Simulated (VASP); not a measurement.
# Si4N5 (a cell with a defect) in VASP: a series of runs, part 3 of 3

VASP 6.6.1. The steps go on from the part before.

## 5. Single point, PBE

The input, INCAR:

```
  PREC = Accurate
  ENCUT = 520
  EDIFF = 1E-6
  ISMEAR = 0
  SIGMA = 0.01
  LREAL = False
  LASPH = True
  NELM = 120
  ALGO = Normal
  ISIF = 2
  LWAVE = False
  LCHARG = True
  GGA = PE
  LELF = True
  LVHAR = True
  NBANDS = 80
  NELECT = 120.0
  GGA_COMPAT = False
```

The input, KPOINTS:

```
Automatic mesh
0
Gamma
  1 1 1
  0.25 0.25 0.25
```

The input, POSCAR:

```
Si4N5
1.0
    7.6633883341      0.0000000029      0.0000000000
   -3.8316941696      6.6366889750      0.0000000000
    0.0000000000      0.0000000000      5.8522780000
Si N
12 15
Direct
    0.2399216890      0.8265049326      0.3685495941
    0.4071465994      0.2294860039      0.1276908484
    0.8219306950      0.5897418991      0.1277101661
    0.1716067995      0.4116779254      0.3680506316
    0.5872400577      0.7582076660      0.3677488389
    0.7678091915      0.1753653650      0.1268751473
    0.2391027590      0.8259644617      0.8827928633
    0.3164218627      0.1941873208      0.6267268849
    0.8772977752      0.6799326344      0.6265137031
    0.1724339225      0.4119484371      0.8818602008
    0.5871775158      0.7592259702      0.8815997886
    0.8035344503      0.1209400664      0.6251963743
    0.3333282588      0.6657600929      0.3745661053
    0.6650881718      0.3310638275      0.1342228148
    0.9751407613      0.6752125721      0.3719311425
    0.3090309323      0.9720425397      0.1257814485
    0.6623583804      0.6881583723      0.1244826727
    0.3205435681      0.2962109435      0.3725719543
    0.0265313640      0.3363227711      0.1244816170
    0.7017925374      0.0220031233      0.3711154701
    0.3332662209      0.6659944169      0.8699624493
    0.9733488925      0.6733261362      0.8818414898
    0.2919088987      0.9648173060      0.6261902374
    0.6726133715      0.7045023102      0.6253099462
    0.3241640043      0.2982180380      0.8807911384
    0.0328127518      0.3273958773      0.6252631684
    0.7004686993      0.0243198358      0.8794907626
```

The run is started by

```console
$ cat potpaw_PBE.64/Si/POTCAR potpaw_PBE.64/N/POTCAR > POTCAR
$ mpirun -np 1 vasp_std > vasp.out
```

Wall time 3.5 min (1 thread of Intel Xeon 6975P-C (Granite Rapids), shared host); peak memory 0.44 GiB.

The run converged. Its results:

| Item | Value |
| --- | --- |
| Free energy | -238.1842 eV |
| Largest force | 0.197 eV/Å |

Forces on the atoms (eV/Å):
```
Si  -0.045 -0.070  0.050
Si  -0.081  0.101 -0.026
Si  -0.002 -0.063 -0.043
Si  -0.011  0.024 -0.001
Si   0.020 -0.100  0.049
Si   0.081  0.085 -0.091
Si  -0.057 -0.080  0.031
Si  -0.001  0.033  0.007
Si   0.088  0.000  0.031
Si   0.020  0.004  0.010
Si   0.029 -0.045  0.010
Si   0.081  0.108  0.037
N   -0.018 -0.008  0.082
N    0.069  0.071 -0.142
N   -0.008  0.028  0.055
N    0.018 -0.092 -0.039
N   -0.017  0.020  0.031
N    0.065  0.004 -0.102
N   -0.106 -0.088  0.065
N   -0.026  0.140 -0.023
N   -0.027 -0.009  0.078
N    0.110  0.093 -0.134
N    0.036 -0.026 -0.030
N   -0.111  0.027 -0.022
N   -0.062 -0.008  0.034
N   -0.049 -0.119  0.000
N    0.003 -0.028  0.083
```

Levels at points of the mesh, in eV from the Fermi level:
```tsv
k point	band 56	band 57	band 58	band 59	band 60	band 61	band 62	band 63	band 64	band 65
(0.25, 0.25, 0.25)	-0.68	-0.66	-0.55	-0.35	-0.05	3.22	3.90	4.68	4.97	5.40
```

Caveat: the k points lie up to 1.07 Å⁻¹ apart; the cell carries a net charge on a neutralising background, which shifts energy and pressure; the cell is charged against a uniform background, so pressure and absolute levels hang on convention.

## 6. Single point, LDA

The input, INCAR:

```
ALGO = Normal
EDIFF = 1E-6
ENCUT = 520
GGA = CA
GGA_COMPAT = F
ISIF = 2
ISMEAR = -1
LASPH = T
LCHARG = T
LELF = T
LREAL = F
LVHAR = T
LWAVE = F
NBANDS = 80
NELECT = 122.0
NELM = 120
PREC = Accurate
SIGMA = 0.01
```

KPOINTS is that of step 5.

The input, POSCAR:

```
Si4N5
1.0
    7.6633883346      0.0000000000      0.0000000000
   -3.8316941673      6.6366889768      0.0000000000
    0.0000000000      0.0000000000      5.8522779955
Si N
12 15
Direct
    0.2302299544      0.8229169472      0.3745387005
    0.4037319765      0.2276700148      0.1271241812
    0.8218327638      0.5937714133      0.1269873455
    0.1748181779      0.4062650557      0.3749663083
    0.5918790585      0.7687660643      0.3741254761
    0.7694937927      0.1755372370      0.1263808012
    0.2297959512      0.8226776430      0.8761918368
    0.4027939693      0.2283633575      0.6265422728
    0.8277517425      0.5991365164      0.6260259427
    0.1754658772      0.4067746485      0.8752522857
    0.5920991747      0.7697987555      0.8753372292
    0.7664610997      0.1751536931      0.6250204433
    0.3326817545      0.6657029167      0.3728571314
    0.6650098493      0.3325269905      0.1297703993
    0.9669955164      0.6650382252      0.3745935230
    0.2939470018      0.9670803111      0.1256012874
    0.6721167985      0.7056201785      0.1245285855
    0.3324987771      0.3002301143      0.3781750079
    0.0319809264      0.3270788418      0.1246253159
    0.6965327844      0.0315509994      0.3771062918
    0.3328631020      0.6662200761      0.8718590347
    0.9659145687      0.6636022045      0.8787441418
    0.2985449751      0.9680855038      0.6258636971
    0.6699126727      0.6997005916      0.6255079068
    0.3361616451      0.3029061312      0.8756941617
    0.0280528071      0.3308514013      0.6255600316
    0.6951441834      0.0334385811      0.8746967486
```

Potentials or basis: VASP PAW LDA potentials, release 64 (Si, N).

The run is started by

```console
$ cat potpaw_LDA.64/Si/POTCAR potpaw_LDA.64/N/POTCAR > POTCAR
$ mpirun -np 1 vasp_std > vasp.out
```

OUTCAR:

```text
EDIFF = 1E-6
   ENCUT = 520
   GGA = CA
   ISIF = 2
   ISMEAR = -1
   LASPH = T
   LREAL = F
   NELECT = 122.0
   NELM = 120
   PREC = Accurate

 ion  position               nearest neighbor table
   1  0.230  0.823  0.375-  13 1.74  16 1.74  15 1.76  23 1.76   7 2.92   7 2.94   5 3.00   4 3.00
                             9 3.05   2 3.06   8 3.08   3 3.08
   2  0.404  0.228  0.127-  16 1.74  14 1.75  25 1.75  18 1.75   8 2.92   8 2.93   6 3.02   3 3.02
                             1 3.06   7 3.07   4 3.07  10 3.09
   3  0.822  0.594  0.127-  22 1.74  15 1.74  17 1.74  14 1.75   9 2.92   9 2.93   6 3.02   2 3.02
[... 721 lines left out ...]
  in kB     -152.7383494   -149.0131066   -150.6992422      0.6222639     -0.3922647     -0.6751238
  external PRESSURE =    -150.8168994 kB  Pullay stress =       0.0000000 kB

 VOLUME and BASIS-vectors are now :
 -----------------------------------------------------------------------------
  energy-cutoff  :      520.00
  volume of cell :      297.64
      direct lattice vectors                 reciprocal lattice vectors
     7.663388335  0.000000000  0.000000000     0.130490581  0.075338772  0.000000000
    -3.831694167  6.636688977  0.000000000     0.000000000  0.150677545  0.000000000
     0.000000000  0.000000000  5.852277995     0.000000000  0.000000000  0.170873633

 POSITION                                       TOTAL-FORCE (eV/Angst)
 -----------------------------------------------------------------------------------
     -1.38882      5.46144      2.19190         0.084191     -0.056497     -0.025645
      2.22159      1.51098      0.74397        -0.058925      0.142864     -0.015394
      4.02287      3.94068      0.74317        -0.082975     -0.041581     -0.059581
     -0.21698      2.69625      2.19441         0.021344      0.015269      0.017681
      1.59012      5.10206      2.18949         0.022179     -0.028277      0.067403
      5.22432      1.16499      0.73962         0.076616      0.037543     -0.043818
[... 19 lines left out ...]
     -1.05274      2.19576      3.66095        -0.026398     -0.000941     -0.047898
      5.19903      0.22192      5.11897         0.023584     -0.057124      0.140560
 -----------------------------------------------------------------------------------
    total drift:                               -0.000332     -0.000260     -0.000216

  FREE ENERGIE OF THE ION-ELECTRON SYSTEM (eV)
  ---------------------------------------------------
  free  energy   TOTEN  =      -246.5844527742 eV

  energy  without entropy=     -246.5844527742  energy(sigma->0) =     -246.58445277
```

Wall time 3 min (1 thread of Intel Xeon 6975P-C (Granite Rapids), shared host); peak memory 0.35 GiB.

What came out:

| Property | Result |
| --- | --- |
| Free energy | -246.5845 eV |
| Largest force | 0.368 eV/Å |

Forces on the atoms (eV/Å):
```
Si   0.084 -0.056 -0.026
Si  -0.059  0.143 -0.015
Si  -0.083 -0.042 -0.060
Si   0.021  0.015  0.018
Si   0.022 -0.028  0.067
Si   0.077  0.038 -0.044
Si   0.048 -0.077  0.096
Si  -0.228 -0.098  0.011
Si   0.111  0.193  0.072
Si   0.090  0.000 -0.014
Si  -0.002  0.019 -0.010
Si   0.313 -0.083  0.101
N   -0.068  0.021  0.087
N    0.044  0.024 -0.058
N   -0.040 -0.047  0.253
N    0.069 -0.129 -0.016
N   -0.044 -0.041  0.072
N    0.087  0.038 -0.227
N   -0.107 -0.046  0.089
N   -0.075  0.151 -0.225
N   -0.062 -0.008  0.097
N    0.050  0.033 -0.363
N    0.009  0.041 -0.037
N   -0.152  0.026 -0.072
N   -0.102 -0.029  0.111
N   -0.026 -0.001 -0.048
N    0.024 -0.057  0.141
```

Levels at points of the mesh, in eV from the Fermi level:
| k point | band 57 | band 58 | band 59 | band 60 | band 61 | band 62 | band 63 | band 64 | band 65 | band 66 |
| --- | --- | --- | --- | --- | --- | --- | --- | --- | --- | --- |
| (0.25, 0.25, 0.25) | -1.05 | -0.92 | -0.73 | -0.45 | -0.32 | 2.75 | 2.90 | 4.55 | 5.06 | 5.28 |

Caveat: the k points lie up to 1.07 Å⁻¹ apart; the cell carries a net charge on a neutralising background, which shifts energy and pressure; the cell is charged against a uniform background, so pressure and absolute levels hang on convention.

## 7. Single point, LDA

The input, INCAR:

```
PREC = Accurate
ENCUT = 520
EDIFF = 1E-6
ISMEAR = -1
SIGMA = 0.01
LREAL = False
LASPH = True
NELM = 120
ALGO = Normal
ISIF = 2
LWAVE = False
LCHARG = True
LELF = True
LVHAR = True
NELECT = 120.0
NBANDS = 80
GGA_COMPAT = False
```

KPOINTS is that of step 6.

The input, POSCAR:

```
Si4N5
1.0
    7.6633883346      0.0000000000      0.0000000000
   -3.8316941673      6.6366889768      0.0000000000
    0.0000000000      0.0000000000      5.8522779955
Si N
12 15
Direct
    0.2399216890      0.8265049326      0.3685495941
    0.4071465994      0.2294860039      0.1276908484
    0.8219306950      0.5897418991      0.1277101661
    0.1716067995      0.4116779254      0.3680506316
    0.5872400577      0.7582076660      0.3677488389
    0.7678091915      0.1753653650      0.1268751473
    0.2391027590      0.8259644617      0.8827928633
    0.3164218627      0.1941873208      0.6267268849
    0.8772977752      0.6799326344      0.6265137031
    0.1724339225      0.4119484371      0.8818602008
    0.5871775158      0.7592259702      0.8815997886
    0.8035344503      0.1209400664      0.6251963743
    0.3333282588      0.6657600929      0.3745661053
    0.6650881718      0.3310638275      0.1342228148
    0.9751407613      0.6752125721      0.3719311425
    0.3090309323      0.9720425397      0.1257814485
    0.6623583804      0.6881583723      0.1244826727
    0.3205435681      0.2962109435      0.3725719543
    0.0265313640      0.3363227711      0.1244816170
    0.7017925374      0.0220031233      0.3711154701
    0.3332662209      0.6659944169      0.8699624493
    0.9733488925      0.6733261362      0.8818414898
    0.2919088987      0.9648173060      0.6261902374
    0.6726133715      0.7045023102      0.6253099462
    0.3241640043      0.2982180380      0.8807911384
    0.0328127518      0.3273958773      0.6252631684
    0.7004686993      0.0243198358      0.8794907626
```

The run is started by

```console
$ cat potpaw_LDA.64/Si/POTCAR potpaw_LDA.64/N/POTCAR > POTCAR
$ mpirun -np 1 vasp_std > vasp.out
```

Wall time 2.2 min (1 thread of Intel Xeon 6975P-C (Granite Rapids), shared host); peak memory 0.35 GiB.

The run converged. Its results:

* Free energy: -260.5492 eV
* Largest force: 0.258 eV/Å

Forces on the atoms (eV/Å):
```
Si  -0.014 -0.107  0.044
Si  -0.059  0.106 -0.021
Si  -0.004 -0.082 -0.039
Si   0.007  0.068 -0.004
Si  -0.028 -0.105  0.044
Si   0.062  0.097 -0.086
Si  -0.021 -0.115  0.031
Si   0.013  0.031  0.005
Si   0.076 -0.011  0.029
Si   0.033  0.052  0.011
Si  -0.020 -0.056  0.011
Si   0.075  0.118  0.035
N   -0.019 -0.008  0.058
N    0.068  0.069 -0.158
N   -0.012  0.105  0.082
N    0.030 -0.118 -0.035
N   -0.047  0.025  0.034
N   -0.001 -0.036 -0.071
N   -0.084 -0.062  0.066
N    0.039  0.101  0.007
N   -0.027 -0.009  0.113
N    0.103  0.174 -0.160
N   -0.074 -0.069 -0.028
N   -0.091  0.145 -0.020
N   -0.132 -0.055  0.003
N    0.049 -0.194 -0.001
N    0.078 -0.067  0.052
```

Levels at points of the mesh, in eV from the Fermi level:
| k point | band 57 | band 58 | band 59 | band 60 | band 61 | band 62 | band 63 | band 64 |
| --- | --- | --- | --- | --- | --- | --- | --- | --- |
| (0.25, 0.25, 0.25) | -0.86 | -0.74 | -0.55 | -0.24 | 2.88 | 3.57 | 4.37 | 4.68 |

Caveat: the k points lie up to 1.07 Å⁻¹ apart; the cell carries a net charge on a neutralising background, which shifts energy and pressure; the cell is charged against a uniform background, so pressure and absolute levels hang on convention.
